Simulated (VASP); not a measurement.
# TiBr2 (P-3m1) in VASP: notebook

The runs below take TiBr2 through single point, relaxation of cell and atoms, with LDA.

Everything below comes from runs of VASP 6.6.1. Logs are shortened: lines on timing, memory, paths and dates and some standing lists are left out, and cuts for length are marked.

## (1) The cell of the first run

Symmetry: P-3m1, No. 164, trigonal system. Conventional cell: a = 3.381 Å, b = 3.381 Å, c = 6.519 Å, α = 90.00°, β = 90.00°, γ = 120.00°. Within 3.4 Å of Ti (site symmetry -3m) lie 6 Br at 2.57 Å and 6 Ti at 3.38 Å. Within 3.4 Å of Br (site symmetry 3m) lie 3 Ti at 2.57 Å and 6 Br at 3.38 Å.

## (2) Single point, LDA

Input file INCAR:

```
SYSTEM = TiBr2
PREC = Accurate ; ENCUT = 520
EDIFF = 1E-6 ; ISMEAR = 0
SIGMA = 0.1 ; LREAL = .False.
LASPH = .True. ; NELM = 80
ALGO = Normal ; ISIF = 2
LWAVE = .False. ; LCHARG = .False.
NBANDS = 20
```

Input file KPOINTS:

```
regular mesh
0
Gamma
  12 12 6
  0 0 0
```

Input file POSCAR:

```
TiBr2
1.0
    3.3812317719      0.0000000000      0.0000000000
   -1.6906158860      2.9282326106      0.0000000000
    0.0000000000      0.0000000000      6.5193191007
Ti Br
1 2
Direct
    0.0000000000      0.0000000000      0.0000000000
    0.3333333333      0.6666666667      0.2557449283
    0.6666666667      0.3333333333      0.7442550717
```

Potentials or basis: VASP PAW LDA potentials, release 64 (Ti_sv, Br).

Command:

```bash
cat potpaw_LDA.64/Ti_sv/POTCAR potpaw_LDA.64/Br/POTCAR > POTCAR
mpirun -np 1 vasp_std > vasp.out
```

OUTCAR:

```text
SYSTEM = TiBr2
   PREC = Accurate
   ENCUT = 520
   EDIFF = 1E-6
   ISMEAR = 0
   LREAL = .False.
   LASPH = .True.
   NELM = 80
   ISIF = 2

 ion  position               nearest neighbor table
   1  0.000  0.000  0.000-   2 2.57   3 2.57   3 2.57   2 2.57   3 2.57   2 2.57
   2  0.333  0.667  0.256-   1 2.57   1 2.57   1 2.57
   3  0.667  0.333  0.744-   1 2.57   1 2.57   1 2.57

  LATTYP: Found a hexagonal cell.
 ALAT       =     3.3812317719
 C/A-ratio  =     1.9280899804

  Lattice vectors:

 A1 = (   3.3812317719,   0.0000000000,   0.0000000000)
 A2 = (  -1.6906158860,   2.9282326106,   0.0000000000)
 A3 = (   0.0000000000,   0.0000000000,   6.5193191007)

Analysis of symmetry for initial positions (statically):
=====================================================================
 Subroutine PRICEL returns:
 Original cell was already a primitive cell.

 Routine SETGRP: Setting up the symmetry group for a
 hexagonal supercell.

 Subroutine GETGRP returns: Found 12 space group operations
 (whereof 12 operations were pure point group operations)
 out of a pool of 24 trial point group operations.

The static configuration has the point symmetry D_3d.

Analysis of symmetry for dynamics (positions and initial velocities):
=====================================================================
 Subroutine PRICEL returns:
 Original cell was already a primitive cell.

 Routine SETGRP: Setting up the symmetry group for a
 hexagonal supercell.

 Subroutine GETGRP returns: Found 12 space group operations
 (whereof 12 operations were pure point group operations)
 out of a pool of 24 trial point group operations.

The dynamic configuration has the point symmetry D_3d.

 Subroutine INISYM returns: Found 12 space group operations
 (whereof 12 operations are pure point group operations),
 and found     1 'primitive' translations

----------------------------------------------------------------------------------------

                                     Primitive cell

  volume of cell :      64.5480

  direct lattice vectors                    reciprocal lattice vectors
     3.381231772  0.000000000  0.000000000     0.295750208  0.170751462  0.000000000
    -1.690615886  2.928232611  0.000000000     0.000000000  0.341502924  0.000000000
     0.000000000  0.000000000  6.519319101     0.000000000  0.000000000  0.153390252

  length of vectors
     3.381231772  3.381231772  6.519319101     0.341502924  0.341502924  0.153390252

  position of ions in fractional coordinates (direct lattice)
     0.000000000  0.000000000  0.000000000
     0.333333333  0.666666667  0.255744928
     0.666666667  0.333333333  0.744255072

  ion indices of the primitive-cell ions
   primitive index   ion index
                 1           1
                 2           2
                 3           3

----------------------------------------------------------------------------------------

 KPOINTS: regular mesh

Automatic generation of k-mesh.
 Grid dimensions read from file:
 generate k-points for:   12   12    6

 Generating k-lattice:

  Cartesian coordinates                     Fractional coordinates (reciprocal lattice)
     0.024645851  0.014229289  0.000000000     0.083333333  0.000000000  0.000000000
     0.000000000  0.028458577  0.000000000     0.000000000  0.083333333  0.000000000
     0.000000000  0.000000000  0.025565042     0.000000000  0.000000000  0.166666667

  Length of vectors
     0.028458577  0.028458577  0.025565042

  Shift w.r.t. Gamma in fractional coordinates (k-lattice)
     0.000000000  0.000000000  0.000000000

 Subroutine IBZKPT returns following result:
 ===========================================

 Found    100 irreducible k-points:

 Following reciprocal coordinates:
            Coordinates               Weight
  0.000000  0.000000  0.000000      1.000000
  0.083333  0.000000  0.000000      6.000000
  0.166667  0.000000  0.000000      6.000000
  0.250000  0.000000  0.000000      6.000000
  0.333333  0.000000  0.000000      6.000000
  0.416667  0.000000  0.000000      6.000000
[... 16 lines left out ...]
  0.166667  0.000000  0.166667      6.000000
  0.000000  0.166667  0.166667      6.000000
 [... further k-points ...]
   k-points           NKPTS =    100   k-points in BZ     NKDIM =    100   number of bands    NBANDS=     20
   number of dos      NEDOS =    301   number of ions     NIONS =      3
   total plane-waves  NPLWV =  37632
   dimension x,y,z NGX =    28 NGY =   28 NGZ =   48
   dimension x,y,z NGXF=    56 NGYF=   56 NGZF=   96
   ions per type =               1   2
   NGX,Y,Z   is equivalent  to a cutoff of  13.77, 13.77, 12.24 a.u.
   NGXF,Y,Z  is equivalent  to a cutoff of  27.53, 27.53, 24.48 a.u.
 SYSTEM =  TiBr2
   PREC   = accura    normal or accurate (medium, high low for compatibility)
   ISTART =      0    job   : 0-new  1-cont  2-samecut
   ICHARG =      2    charge: 1-file 2-atom 10-const
   ISPIN  =      1    spin polarized calculation?
   LNONCOLLINEAR =      F non collinear calculations
   LSORBIT =      F    spin-orbit coupling
   LASPH  =      T    aspherical Exc in radial PAW
   ENCUT  =  520.0 eV  38.22 Ry    6.18 a.u.   6.29  6.29 12.12*2*pi/ulx,y,z
   NELM   =     80;   NELMIN=  2; NELMDL= -5     # of ELM steps
   EDIFF  = 0.1E-05   stopping-criterion for ELM
   LREAL  =      F    real-space projection
   EDIFFG = 0.1E-04   stopping-criterion for IOM
   NSW    =      0    number of steps for IOM
   IBRION =     -1    ionic relax: 0-MD 1-quasi-New 2-CG
   NFREE  =      0    steps in history (QN), initial steepest desc. (CG)
   ISIF   =      2    stress and relaxation
   ISYM   =      2    0-nonsym 1-usesym 2-fastsym
   POTIM  = 0.5000    time-step for ionic-motion
   TEBEG  =    0.0;   TEEND  =   0.0 temperature during run
   PSTRESS=    0.0 pullay stress
   NELECT =      26.0000    total number of electrons
   NUPDOWN=      -1.0000    fix difference up-down
   EMIN   =  10.00;   EMAX   =-10.00  energy-range for DOS
   EFERMI =   0.00;   METHOD = LEGACY
   ISMEAR =     0;   SIGMA  =   0.10  broadening in eV -4-tet -1-fermi 0-gaus
   EFERMI_NEDOS =   21; number of points for ismear=-14 and -15
   IALGO  =     38    algorithm
   IMIX   =      4    mixing-type and parameters
     AMIX     =   0.40;   BMIX     =  1.00
     AMIX_MAG =   1.60;   BMIX_MAG =  1.00
  volume/ion in A,a.u.               =      21.52       145.20
  Fermi-wavevector in a.u.,A,eV,Ry     =   1.209034  2.284742 19.888482  1.461762
  Thomas-Fermi vector in A             =   2.344623
   LORBIT       =      0    0 simple, 1 ext, 2 COOP (PROOUT), +10 PAW based schemes
   GGA     = CA    functional components
   LHFCALC =     F    Hartree Fock is set to
   AEXX    =    0.0000 exact exchange contribution
   IVDW    =     0    specifies the selected vdW correction
   LEPSILON=     F    determine dielectric tensor
   LRPA    =     F    only Hartree local field effects (RPA)
 non-spin polarized calculation
 Gauss-broadening in eV      SIGMA  =   0.10
  energy-cutoff  :      520.00
  volume of cell :       64.55
 maximum number of plane-waves:      1757
 NGX is ok and might be reduce to    28
   NGX = 13   NGY = 13   NGZ = 25

 number of electron      26.0000003 magnetization

 Free energy of the ion-electron system (eV)
  ---------------------------------------------------
  ext. energy  EPLUGINS =         0.00000000
  ---------------------------------------------------
  free energy    TOTEN  =       -16.22690607 eV

  energy without entropy =      -16.21317376  energy(sigma->0) =      -16.22003991

 E-fermi :   6.2768     XC(G=0): -10.3351

 val. band max:        6.2528393606   @ k =   0.1667   0.1667   0.3333
 cond. band min:       6.2805569326   @ k =   0.1667   0.1667   0.0000
 fundamental gap:      0.0277175720
 Fermi energy:         6.2767948924

 k-point     1 :       0.0000    0.0000    0.0000
  band No.  band energies     occupation
      1     -50.6694      2.00000
      2     -27.3599      2.00000
      3     -27.3121      2.00000
      4     -27.3121      2.00000
      5     -11.6154      2.00000
      6     -10.8912      2.00000
[... 12 lines left out ...]
     19      10.6201      0.00000
     20      14.7748      0.00000

 k-point     2 :       0.0833    0.0000    0.0000
  band No.  band energies     occupation
      1     -50.6683      2.00000
      2     -27.3574      2.00000
      3     -27.3225      2.00000
      4     -27.3144      2.00000
      5     -11.5492      2.00000
      6     -10.8567      2.00000
[... 12 lines left out ...]
     19      11.1386      0.00000
     20      14.3857      0.00000

 k-point     3 :       0.1667    0.0000    0.0000
  band No.  band energies     occupation
      1     -50.6656      2.00000
      2     -27.3520      2.00000
      3     -27.3492      2.00000
      4     -27.3207      2.00000
      5     -11.3613      2.00000
      6     -10.7600      2.00000
[... 12 lines left out ...]
     19      12.0831      0.00000
     20      13.9411      0.00000

 k-point     4 :       0.2500    0.0000    0.0000
  band No.  band energies     occupation
      1     -50.6618      2.00000
      2     -27.3893      2.00000
      3     -27.3409      2.00000
      4     -27.3293      2.00000
      5     -11.0846      2.00000
      6     -10.6219      2.00000
[... 12 lines left out ...]
     19      12.2146      0.00000
     20      12.8438      0.00000

 k-point     5 :       0.3333    0.0000    0.0000
  band No.  band energies     occupation
      1     -50.6580      2.00000
      2     -27.4273      2.00000
      3     -27.3378      2.00000
      4     -27.3315      2.00000
      5     -10.7776      2.00000
      6     -10.4779      2.00000
[... 12 lines left out ...]
     19      11.6446      0.00000
     20      12.2493      0.00000

 k-point     6 :       0.4167    0.0000    0.0000
  band No.  band energies     occupation
      1     -50.6552      2.00000
      2     -27.4550      2.00000
      3     -27.3441      2.00000
      4     -27.3245      2.00000
      5     -10.5218      2.00000
      6     -10.3747      2.00000
[... 12 lines left out ...]
     19      11.1165      0.00000
     20      12.2417      0.00000

 k-point     7 :       0.5000    0.0000    0.0000
  band No.  band energies     occupation
      1     -50.6542      2.00000
      2     -27.4651      2.00000
      3     -27.3464      2.00000
      4     -27.3220      2.00000
      5     -10.4082      2.00000
      6     -10.3496      2.00000
[... 12 lines left out ...]
     19      10.9851      0.00000
     20      12.2837      0.00000
[... 277 lines left out ...]
 k-point    20 :       0.0000    0.0000    0.1667
  band No.  band energies     occupation
      1     -50.6694      2.00000
      2     -27.3599      2.00000
      3     -27.3121      2.00000
      4     -27.3121      2.00000
      5     -11.5782      2.00000
      6     -10.9393      2.00000
[... 12 lines left out ...]
     19      10.6723      0.00000
     20      14.4117      0.00000

 k-point    21 :       0.0833    0.0000    0.1667
  band No.  band energies     occupation
      1     -50.6683      2.00000
      2     -27.3574      2.00000
      3     -27.3225      2.00000
      4     -27.3144      2.00000
      5     -11.5126      2.00000
      6     -10.9034      2.00000
[... 12 lines left out ...]
     19      11.1977      0.00000
     20      14.3421      0.00000

 k-point    22 :       0.0000    0.0833    0.1667
  band No.  band energies     occupation
      1     -50.6683      2.00000
      2     -27.3574      2.00000
      3     -27.3225      2.00000
      4     -27.3144      2.00000
      5     -11.5133      2.00000
      6     -10.9026      2.00000
[... 12 lines left out ...]
     19      11.1758      0.00000
     20      14.1817      0.00000

 k-point    23 :       0.1667    0.0000    0.1667
  band No.  band energies     occupation
      1     -50.6656      2.00000
      2     -27.3520      2.00000
      3     -27.3492      2.00000
      4     -27.3207      2.00000
      5     -11.3252      2.00000
      6     -10.8045      2.00000
[... 12 lines left out ...]
     19      12.2215      0.00000
     20      14.0164      0.00000

 k-point    24 :       0.0000    0.1667    0.1667
  band No.  band energies     occupation
      1     -50.6656      2.00000
      2     -27.3520      2.00000
      3     -27.3492      2.00000
      4     -27.3207      2.00000
      5     -11.3310      2.00000
      6     -10.7973      2.00000
[... 12 lines left out ...]
     19      12.0016      0.00000
     20      13.6237      0.00000

 [... further k-points ...]
[... 5 lines left out ...]
  --------------------------------------------------------------------------------------
  -------------------------------------------------------------------------------------
  Total        0.0762919      0.0762919      0.0770025     -0.0000000      0.0000000     -0.0000000
  in kB        1.8936795      1.8936795      1.9113162     -0.0000000      0.0000000     -0.0000000
  external PRESSURE =       1.8995584 kB  Pullay stress =       0.0000000 kB

 VOLUME and BASIS-vectors are now :
 -----------------------------------------------------------------------------
  energy-cutoff  :      520.00
  volume of cell :       64.55
      direct lattice vectors                 reciprocal lattice vectors
     3.381231772  0.000000000  0.000000000     0.295750208  0.170751462  0.000000000
    -1.690615886  2.928232611  0.000000000     0.000000000  0.341502924  0.000000000
     0.000000000  0.000000000  6.519319101     0.000000000  0.000000000  0.153390252

 POSITION                                       TOTAL-FORCE (eV/Angst)
 -----------------------------------------------------------------------------------
      0.00000      0.00000      0.00000        -0.000000      0.000000      0.000000
     -0.00000      1.95216      1.66728         0.000000     -0.000000      0.025882
      1.69062      0.97608      4.85204        -0.000000      0.000000     -0.025882
 -----------------------------------------------------------------------------------
    total drift:                               -0.000000      0.000000      0.000000

  FREE ENERGIE OF THE ION-ELECTRON SYSTEM (eV)
  ---------------------------------------------------
  free  energy   TOTEN  =       -16.2269060698 eV

  energy  without entropy=      -16.2131737551  energy(sigma->0) =      -16.22003991
```

It took 62 s on 1 thread of Intel Xeon 6975P-C (Granite Rapids), shared host; peak memory 0.24 GiB.

What came out:

```yaml
Free_energy: -16.2269 eV
Pressure: 0.2 GPa
Largest_force: 0.026 eV/Å
Band_gap_on_the_k_mesh: zero (bands 13 and 14 overlap by 0.70 eV)
```

Forces on the atoms (eV/Å):
```
Ti   0.000  0.000  0.000
Br   0.000  0.000  0.026
Br   0.000  0.000 -0.026
```

Levels at points of the mesh, in eV from the Fermi level:
```tsv
k point	band 9	band 10	band 11	band 12	band 13	band 14	band 15	band 16	band 17	band 18
(0.00, 0.00, 0.00)	-3.92	-3.92	-2.57	-2.57	-0.71	0.02	0.02	1.55	1.55	2.77
(0.50, 0.00, 0.00)	-5.34	-5.32	-4.42	-3.93	-1.24	1.27	1.41	2.02	2.21	3.96
(0.00, 0.00, 0.50)	-3.87	-3.87	-2.68	-2.68	-0.19	0.02	0.02	1.67	1.67	4.48
(0.50, 0.00, 0.50)	-5.48	-4.57	-4.55	-3.72	-1.37	1.27	1.45	1.79	2.59	2.93
```

Caveat: semilocal functionals often make such compounds metallic where correlation or magnetic order opens a gap, which also shifts bond lengths.

## (3) Relaxation of cell and atoms, LDA

This run uses another cell than the first one, of 24.68 Å³/atom.

Input file INCAR:

```
SYSTEM = TiBr2
PREC     = Accurate       ! precision mode
ENCUT    = 600            ! plane-wave cutoff, eV
EDIFF    = 1E-7           ! SCF threshold, eV
ISMEAR   = 0              ! smearing method
SIGMA    = 0.1            ! smearing width, eV
LREAL    = .FALSE.        ! projectors in reciprocal space
LASPH    = .TRUE.         ! aspherical terms in the spheres
NELM     = 100            ! most SCF steps
ALGO     = Normal         ! electronic algorithm
ISIF     = 3              ! what is computed and relaxed
LWAVE    = .FALSE.        ! write WAVECAR
LCHARG   = .FALSE.        ! write CHGCAR
GGA      = CA             ! functional
IBRION   = 2              ! ionic algorithm
NSW      = 80             ! ionic steps
EDIFFG   = -0.005         ! ionic threshold
```

Input file KPOINTS:

```
regular mesh
0
G
  12 12 6
  0 0 0
```

Input file POSCAR:

```
TiBr2
1.0
    3.6290000000      0.0000000000      0.0000000000
   -1.8145000000      3.1428061903      0.0000000000
    0.0000000000      0.0000000000      6.4920000000
Ti Br
1 2
Direct
    0.0000000000      0.0000000000      0.0000000000
    0.3333333333      0.6666666667      0.2500000000
    0.6666666667      0.3333333333      0.7500000000
```

Potentials or basis: VASP PAW LDA potentials, release 64 (Ti_sv, Br).

Command:

```bash
cat potpaw_LDA.64/Ti_sv/POTCAR potpaw_LDA.64/Br/POTCAR > POTCAR
mpirun -np 1 vasp_std > vasp.out
```

Wall time 13 min (1 thread of Intel Xeon 6975P-C (Granite Rapids), shared host); peak memory 0.32 GiB.

Results (log left out):

```yaml
Free_energy: -16.2284 eV
Relaxed_volume: 21.54 Å³/atom
Relaxed_cell: a = 3.384 Å, b = 3.384 Å, c = 6.514 Å, α = 90.00°, β = 90.00°, γ = 120.00°
Space_group_after_relaxing_to_0.1_Å: P-3m1 (No. 164)
Energy_gained_by_relaxing: 72.7 meV/atom
Ionic_steps: 16
Pressure_after_relaxing: 0.0 GPa
Band_gap_on_the_k_mesh: zero (bands 13 and 14 overlap by 0.69 eV)
```

The path:
```
step  energy change (eV)  largest force (eV/Å)  pressure (GPa)  volume (Å³)
   1              0.0000                0.4832           -6.12        74.04
   2             -0.1378                0.8092            3.41        64.39
   3             -0.1657                0.3859            0.05        66.94
   4             -0.1957                0.2666            0.05        66.22
   5             -0.2176                0.0220            0.17        64.84
   6             -0.2177                0.0426            0.16        64.95
   7             -0.2177                0.0348            0.15        64.91
   8             -0.2178                0.0113           -0.22        65.16
   9             -0.2178                0.0082           -0.06        65.05
  10             -0.2179                0.0104           -0.06        65.02
  11             -0.2180                0.0155           -0.05        64.94
  12             -0.2180                0.0254           -0.03        64.79
  13             -0.2181                0.0192           -0.03        64.89
  14             -0.2182                0.0119           -0.03        64.78
  15             -0.2182                0.0038            0.03        64.53
  16             -0.2182                0.0013            0.02        64.61
```

Final structure:
```
CELL_PARAMETERS angstrom
3.38406 0.00000 0.00000
-1.69203 2.93068 0.00000
0.00000 0.00000 6.51431
ATOMIC_POSITIONS crystal
Ti 0.00000 0.00000 0.00000
Br 0.33333 0.66667 0.25614
Br 0.66667 0.33333 0.74386
```

Levels at points of the mesh, in eV from the Fermi level:
```
           k point  band 11  band 12  band 13  band 14  band 15  band 16
(0.00, 0.00, 0.00)    -2.58    -2.58    -0.70     0.03     0.03     1.54
(0.50, 0.00, 0.00)    -4.41    -3.93    -1.24     1.27     1.40     2.01
(0.00, 0.00, 0.50)    -2.68    -2.68    -0.19     0.02     0.02     1.66
(0.50, 0.00, 0.50)    -4.55    -3.71    -1.36     1.27     1.45     1.79
```

Caveat: semilocal functionals often make such compounds metallic where correlation or magnetic order opens a gap, which also shifts bond lengths. LDA usually gives volumes a few per cent too small.

The gap in the log of VASP goes by the Fermi energy; the results here count the filled bands.